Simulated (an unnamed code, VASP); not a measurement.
# Cross-check of BAs between VASP and the unnamed code

One calculation is typed for both programs; each brings its own data sets. How far apart do they land? The cell is taken from a series of runs on this material, whose earlier steps may have relaxed, scaled, displaced or heated it; both programs get it as it stands.

Method: plane waves, with VASP 6.6.1 beside it; LDA, in the unnamed code.

### 1. The structure

It takes space group P6_3mc (No. 186, hexagonal). Conventional cell: a = 3.341 Å, b = 3.341 Å, c = 5.531 Å, α = 90.00°, β = 90.00°, γ = 120.00°. B has 4 As at 2.05 to 2.07 Å nearest. Nearest to As lie 4 B at 2.05 to 2.07 Å. Farther neighbours are not listed.

### 2. VASP: zone-centre phonons, LDA

Second derivatives magnify differences that forces hide, and they need a tight electronic threshold.

Lines of VASP's logs that name or quote its potential files are left out.

File INCAR:

```
SYSTEM = BAs
PREC = Accurate
ENCUT = 500
EDIFF = 1E-08
NELM = 120
ISMEAR = 0
SIGMA = 0.01
LREAL = .FALSE.
ALGO = Normal
GGA = CA
NBANDS = 14
LORBIT = 11
LWAVE = .FALSE.
LCHARG = .FALSE.
ISIF = 2
IBRION = 8
LEPSILON = .TRUE.
LASPH = .TRUE.
GGA_COMPAT = .FALSE.
EFERMI = MIDGAP
KPAR = 2
```

File POSCAR:

```
BAs
1.0
    3.3406242372      0.0000000003      0.0000000000
   -1.6703121188      2.8930654537      0.0000000000
    0.0000000000      0.0000000000      5.5314523560
B As
2 2
Direct
    0.3333333333      0.6666666667      0.3745830888
    0.6666666667      0.3333333333      0.8745830888
    0.3333333333      0.6666666667      0.0004159112
    0.6666666667      0.3333333333      0.5004159112
```

File KPOINTS:

```
Automatic mesh
0
Gamma
9 9 4
0 0 0
```

PAW data sets: B and As (LDA family, release 64).

The run is started by

```sh
> mpirun -np 2 vasp_std
```

Numbers of over 12 decimals in the logs are rounded to 6 here.

Output:

```text
[banner, memory and clock lines left out]
running    2 mpi-ranks, on    1 nodes
 distrk:  each k-point on    1 cores,    2 groups
 distr:  one band on    1 cores,    1 groups

 POSCAR found type information on POSCAR B As
 POSCAR found :  2 types and       4 ions
 LDA part: xc-table for (Slater(with rela. corr.)+CA(PZ))
 , standard interpolation
 POSCAR, INCAR and KPOINTS ok, starting setup
 FFT: planning ... GRIDC
 FFT: planning ... GRID_SOFT
 FFT: planning ... GRID
 WAVECAR not read
 entering main loop
       N       E                     dE             d eps       ncg     rms          rms(c)
DAV:   1     0.384681277950E+02    0.38468E+02   -0.65265E+03  1008   0.958E+02
DAV:   2    -0.244114074339E+02   -0.62880E+02   -0.57807E+02  1350   0.159E+02
DAV:   3    -0.273259320604E+02   -0.29145E+01   -0.28883E+01  1368   0.344E+01
DAV:   4    -0.273477496686E+02   -0.21818E-01   -0.21802E-01  1158   0.321E+00
DAV:   5    -0.273479990344E+02   -0.24937E-03   -0.24837E-03  1388   0.291E-01    0.728E+00
DAV:   6    -0.260160435792E+02    0.13320E+01   -0.19230E+00  1176   0.838E+00    0.349E+00
DAV:   7    -0.258490622136E+02    0.16698E+00   -0.37721E-01  1318   0.362E+00    0.119E+00
DAV:   8    -0.258225815713E+02    0.26481E-01   -0.31848E-02  1178   0.117E+00    0.197E-01
DAV:   9    -0.258222714021E+02    0.31017E-03   -0.20176E-03  1308   0.308E-01    0.625E-02
DAV:  10    -0.258222890884E+02   -0.17686E-04   -0.30119E-04  1184   0.928E-02    0.281E-02
DAV:  11    -0.258222838005E+02    0.52879E-05   -0.22554E-05  1266   0.345E-02    0.148E-02
DAV:  12    -0.258222837688E+02    0.31785E-07   -0.22233E-06  1254   0.895E-03    0.917E-04
DAV:  13    -0.258222837677E+02    0.10974E-08   -0.99873E-08  1244   0.183E-03
   1 F= -.25822284E+02 E0= -.25822284E+02  d E =0.000000E+00
 Linear response reoptimize wavefunctions to high precision
DAV:   1    -0.258222837557E+02    0.11944E-07   -0.16390E-08  1242   0.775E-04
DAV:   2    -0.258222837558E+02   -0.10709E-09   -0.94024E-10   720   0.211E-04
DAV:   3    -0.258222837559E+02   -0.50818E-10   -0.43831E-11   582   0.541E-05
 Linear response G [H, r] |phi>, progress :
  Direction:   1
       N       E                     dE             d eps       ncg     rms
RMM:   1    -0.779960779167E+02   -0.77996E+02    0.57121E+01  2582   0.658E+01
RMM:   2    -0.563998808846E+02    0.21596E+02   -0.83681E+00  1729   0.180E+01
RMM:   3    -0.564635545026E+02   -0.63674E-01   -0.12859E-01  1836   0.195E+00
RMM:   4    -0.564647118420E+02   -0.11573E-02   -0.28647E-03  1911   0.287E-01
RMM:   5    -0.564647484726E+02   -0.36631E-04   -0.44879E-04  1935   0.519E-02
RMM:   6    -0.564647532059E+02   -0.47333E-05   -0.40067E-04  1954   0.167E-02
RMM:   7    -0.564647540043E+02   -0.79835E-06   -0.40360E-04  1943   0.104E-02
RMM:   8    -0.564647550838E+02   -0.10795E-05   -0.40990E-04  1775   0.927E-03
RMM:   9    -0.564647556380E+02   -0.55424E-06   -0.33724E-04  1460   0.905E-03
RMM:  10    -0.564647559166E+02   -0.27862E-06   -0.10073E-04  1298   0.901E-03
RMM:  11    -0.564647558346E+02    0.82040E-07   -0.34971E-04  1238   0.901E-03
 Linear response G [H, r] |phi>, progress :
  Direction:   2
       N       E                     dE             d eps       ncg     rms
RMM:   1    -0.944919417390E+02   -0.94492E+02   -0.15890E+02  2492   0.631E+01
RMM:   2    -0.734854166869E+02    0.21007E+02   -0.73587E+00  1723   0.165E+01
RMM:   3    -0.735391159298E+02   -0.53699E-01   -0.99130E-02  1820   0.171E+00
RMM:   4    -0.735410622202E+02   -0.19463E-02   -0.14368E-06  1902   0.237E-01
RMM:   5    -0.735412702140E+02   -0.20799E-03    0.18260E-04  1905   0.397E-02
RMM:   6    -0.735412983322E+02   -0.28118E-04   -0.21098E-05  1934   0.109E-02
RMM:   7    -0.735413028707E+02   -0.45385E-05   -0.63485E-05  1907   0.628E-03
RMM:   8    -0.735413034880E+02   -0.61726E-06   -0.73414E-05  1709   0.548E-03
RMM:   9    -0.735413034376E+02    0.50395E-07   -0.84416E-05  1332   0.535E-03
RMM:  10    -0.735413038525E+02   -0.41498E-06    0.31724E-05  1254   0.534E-03
RMM:  11    -0.735413039169E+02   -0.64380E-07   -0.23391E-05  1159   0.531E-03
 Linear response G [H, r] |phi>, progress :
  Direction:   3
       N       E                     dE             d eps       ncg     rms
RMM:   1    -0.900282578527E+02   -0.90028E+02   -0.81655E+01  2402   0.628E+01
RMM:   2    -0.644248262073E+02    0.25603E+02   -0.75511E+00  1689   0.155E+01
RMM:   3    -0.644598778903E+02   -0.35052E-01   -0.13315E-01  1756   0.165E+00
RMM:   4    -0.644583098938E+02    0.15680E-02   -0.51963E-03  1810   0.230E-01
RMM:   5    -0.644580695095E+02    0.24038E-03   -0.69224E-04  1822   0.403E-02
RMM:   6    -0.644580407655E+02    0.28744E-04   -0.33610E-04  1827   0.118E-02
RMM:   7    -0.644580362811E+02    0.44844E-05   -0.28870E-04  1747   0.709E-03
RMM:   8    -0.644580360474E+02    0.23367E-06   -0.28436E-04  1547   0.625E-03
RMM:   9    -0.644580365388E+02   -0.49138E-06   -0.27362E-04  1244   0.611E-03
[...]
RMM:   5    -0.136548769808E+01   -0.22039E-06   -0.23681E-06  1672   0.149E-03
RMM:   6    -0.136548770496E+01   -0.68731E-08   -0.22734E-06  1286   0.614E-04
RMM:   7    -0.136548770607E+01   -0.11118E-08   -0.23081E-06  1025   0.489E-04
RMM:   8    -0.136548770559E+01    0.47614E-09   -0.22928E-06   991   0.474E-04
[...]
RMM:   1    -0.133204744204E+01   -0.13320E+01   -0.60947E+00  1976   0.401E+00
RMM:   2    -0.136516248931E+01   -0.33115E-01   -0.29162E-02  1667   0.628E-01    0.177E+00
RMM:   3    -0.133473922354E+01    0.30423E-01   -0.17975E-02  1654   0.715E-01    0.102E+00
RMM:   4    -0.137700238595E+01   -0.42263E-01   -0.24934E-02  1680   0.846E-01    0.978E-02
RMM:   5    -0.138168454196E+01   -0.46822E-02   -0.42763E-04  1719   0.119E-01    0.189E-02
RMM:   6    -0.138254194128E+01   -0.85740E-03   -0.17931E-05  1770   0.223E-02    0.490E-03
RMM:   7    -0.138256079958E+01   -0.18858E-04   -0.22086E-06  1756   0.352E-03    0.242E-03
RMM:   8    -0.138262659162E+01   -0.65792E-04   -0.20436E-06  1783   0.247E-03    0.164E-04
RMM:   9    -0.138262938212E+01   -0.27905E-05   -0.19567E-06  1799   0.626E-04    0.651E-05
RMM:  10    -0.138262811910E+01    0.12630E-05   -0.16752E-06  1400   0.483E-04    0.109E-05
RMM:  11    -0.138262814143E+01   -0.22329E-07    0.11958E-06   900   0.439E-04    0.327E-06
 change of polarisation eV/A/(eV/A) component  3 :    -0.355    -0.256     2.605
 dielectric tensor                  component  3 :    -1.203    -0.868     9.816
 Linear response DOF=           4
 Linear response progress:
  Degree of freedom:   1/  4
       N       E                     dE             d eps       ncg     rms          rms(c)
RMM:   1    -0.446462636577E-01   -0.44646E-01    0.73603E-03 10977   0.113E+00
RMM:   2    -0.413666613197E-01    0.32796E-02   -0.83035E-04  7488   0.246E-01    0.107E-01
RMM:   3    -0.414757073586E-01   -0.10905E-03   -0.11703E-04  7618   0.829E-02    0.558E-02
RMM:   4    -0.417904184279E-01   -0.31471E-03   -0.13249E-04  7395   0.748E-02    0.753E-03
RMM:   5    -0.417732851689E-01    0.17133E-04    0.10076E-05  8145   0.974E-03    0.121E-03
RMM:   6    -0.417726458600E-01    0.63931E-06    0.16903E-06  8020   0.124E-03    0.391E-04
RMM:   7    -0.417713777260E-01    0.12681E-05   -0.87776E-08  8415   0.491E-04    0.852E-05
RMM:   8    -0.417716161035E-01   -0.23838E-06   -0.44919E-07  8383   0.218E-04    0.349E-05
RMM:   9    -0.417716340968E-01   -0.17993E-07   -0.16739E-08  8558   0.170E-04    0.333E-06
RMM:  10    -0.417716644377E-01   -0.30341E-07   -0.43076E-08  8505   0.150E-04    0.124E-06
RMM:  11    -0.417716549586E-01    0.94791E-08   -0.67904E-08  7575   0.145E-04    0.304E-07
 first order change of Fermi-energy  -0.11922E+01
 force on displaced ion       1 direction 1 : -16.487  -0.000  -0.000
 Born effective charge ion    1 direction 1 :  -0.586   0.000  -0.000
 Linear response progress:
  Degree of freedom:   2/  4
       N       E                     dE             d eps       ncg     rms          rms(c)
RMM:   1    -0.496477002997E-01   -0.49648E-01    0.27263E-02  2853   0.119E+00
RMM:   2    -0.462870872195E-01    0.33606E-02   -0.24534E-03  1960   0.298E-01    0.116E-01
RMM:   3    -0.461758915907E-01    0.11120E-03   -0.57401E-04  1960   0.998E-02    0.575E-02
RMM:   4    -0.463164943002E-01   -0.14060E-03   -0.10619E-04  2039   0.478E-02    0.202E-02
RMM:   5    -0.463936097731E-01   -0.77115E-04   -0.37473E-05  2007   0.194E-02    0.396E-03
RMM:   6    -0.463815945139E-01    0.12015E-04   -0.54235E-06  2083   0.458E-03    0.773E-04
RMM:   7    -0.463792076982E-01    0.23868E-05   -0.33186E-07  2066   0.109E-03    0.319E-04
RMM:   8    -0.463784935315E-01    0.71417E-06    0.27330E-07  2158   0.409E-04    0.624E-05
RMM:   9    -0.463786926558E-01   -0.19912E-06   -0.10383E-07  2231   0.199E-04    0.119E-05
RMM:  10    -0.463786682217E-01    0.24434E-07   -0.48281E-08  2214   0.143E-04    0.465E-06
RMM:  11    -0.463786826561E-01   -0.14434E-07   -0.10239E-07  2108   0.135E-04    0.143E-06
RMM:  12    -0.463786820991E-01    0.55699E-09   -0.69764E-08  1844   0.131E-04    0.366E-07
 first order change of Fermi-energy  -0.13736E+01
 force on displaced ion       1 direction 3 :  -0.000  -0.000 -18.294
 Born effective charge ion    1 direction 3 :  -0.000   0.000  -0.567
 Linear response progress:
  Degree of freedom:   3/  4
       N       E                     dE             d eps       ncg     rms          rms(c)
RMM:   1    -0.412510917822E-01   -0.41251E-01    0.36343E-02 11382   0.120E+00
RMM:   2    -0.386106361508E-01    0.26405E-02   -0.99333E-04  7560   0.256E-01    0.971E-02
RMM:   3    -0.385869503183E-01    0.23686E-04   -0.93787E-05  7939   0.339E-02    0.571E-02
RMM:   4    -0.386298878812E-01   -0.42938E-04   -0.69636E-05  7756   0.312E-02    0.364E-03
RMM:   5    -0.386167769358E-01    0.13111E-04   -0.19933E-05  8244   0.430E-03    0.104E-03
RMM:   6    -0.386135013051E-01    0.32756E-05   -0.28238E-06  8300   0.776E-04    0.269E-04
RMM:   7    -0.386125271971E-01    0.97411E-06    0.20563E-09  8533   0.362E-04    0.282E-05
RMM:   8    -0.386125226451E-01    0.45520E-08    0.63454E-08  8536   0.181E-04    0.101E-05
 first order change of Fermi-energy  -0.12354E+01
 force on displaced ion       3 direction 1 : -17.175  -0.005   0.000
 Born effective charge ion    3 direction 1 :   0.543  -0.000  -0.000
 Linear response progress:
  Degree of freedom:   4/  4
       N       E                     dE             d eps       ncg     rms          rms(c)
RMM:   1    -0.614542528859E-01   -0.61454E-01    0.79724E-02  2875   0.140E+00
RMM:   2    -0.574686647667E-01    0.39856E-02   -0.30490E-03  1977   0.327E-01    0.107E-01
RMM:   3    -0.570634520142E-01    0.40521E-03    0.12616E-04  2003   0.862E-02    0.559E-02
RMM:   4    -0.568924375205E-01    0.17101E-03    0.67186E-04  2115   0.429E-02    0.208E-02
RMM:   5    -0.568939797883E-01   -0.15423E-05    0.49054E-04  2184   0.190E-02    0.279E-03
RMM:   6    -0.569437517141E-01   -0.49772E-04    0.64283E-05  2163   0.314E-03    0.100E-03
RMM:   7    -0.569511484098E-01   -0.73967E-05    0.24499E-06  2159   0.107E-03    0.284E-04
RMM:   8    -0.569513305898E-01   -0.18218E-06   -0.22440E-06  2258   0.435E-04    0.484E-05
RMM:   9    -0.569510024159E-01    0.32817E-06   -0.17073E-07  2335   0.223E-04    0.202E-05
RMM:  10    -0.569509719110E-01    0.30505E-07    0.19750E-07  2319   0.163E-04    0.384E-06
RMM:  11    -0.569510024467E-01   -0.30536E-07   -0.18086E-07  2276   0.141E-04    0.141E-06
RMM:  12    -0.569510084770E-01   -0.60303E-08   -0.10011E-08  1970   0.137E-04    0.470E-07
 first order change of Fermi-energy   0.13736E+01
 force on displaced ion       3 direction 3 :   0.000   0.000 -21.929
 Born effective charge ion    3 direction 3 :  -0.000   0.000   0.592
 Born effective charges drift removed
 Linear response finished
```

(Continued in part 2 of 3.)

[Lines on the potential files, build, host, timing and source positions are cut from VASP's logs without a mark.]

[Logs are printed without paths, hosts, clocks, repeated set-up lines and the standing remarks that a program may print on its own settings, such as how far it seeks lower states.]

[Hosts, paths, dates, database ids (printed as entryN), source tags and the programs' standing remarks are cut or masked in the printed files.]

[VASP runs that did not converge can be left out without a line of their own.]
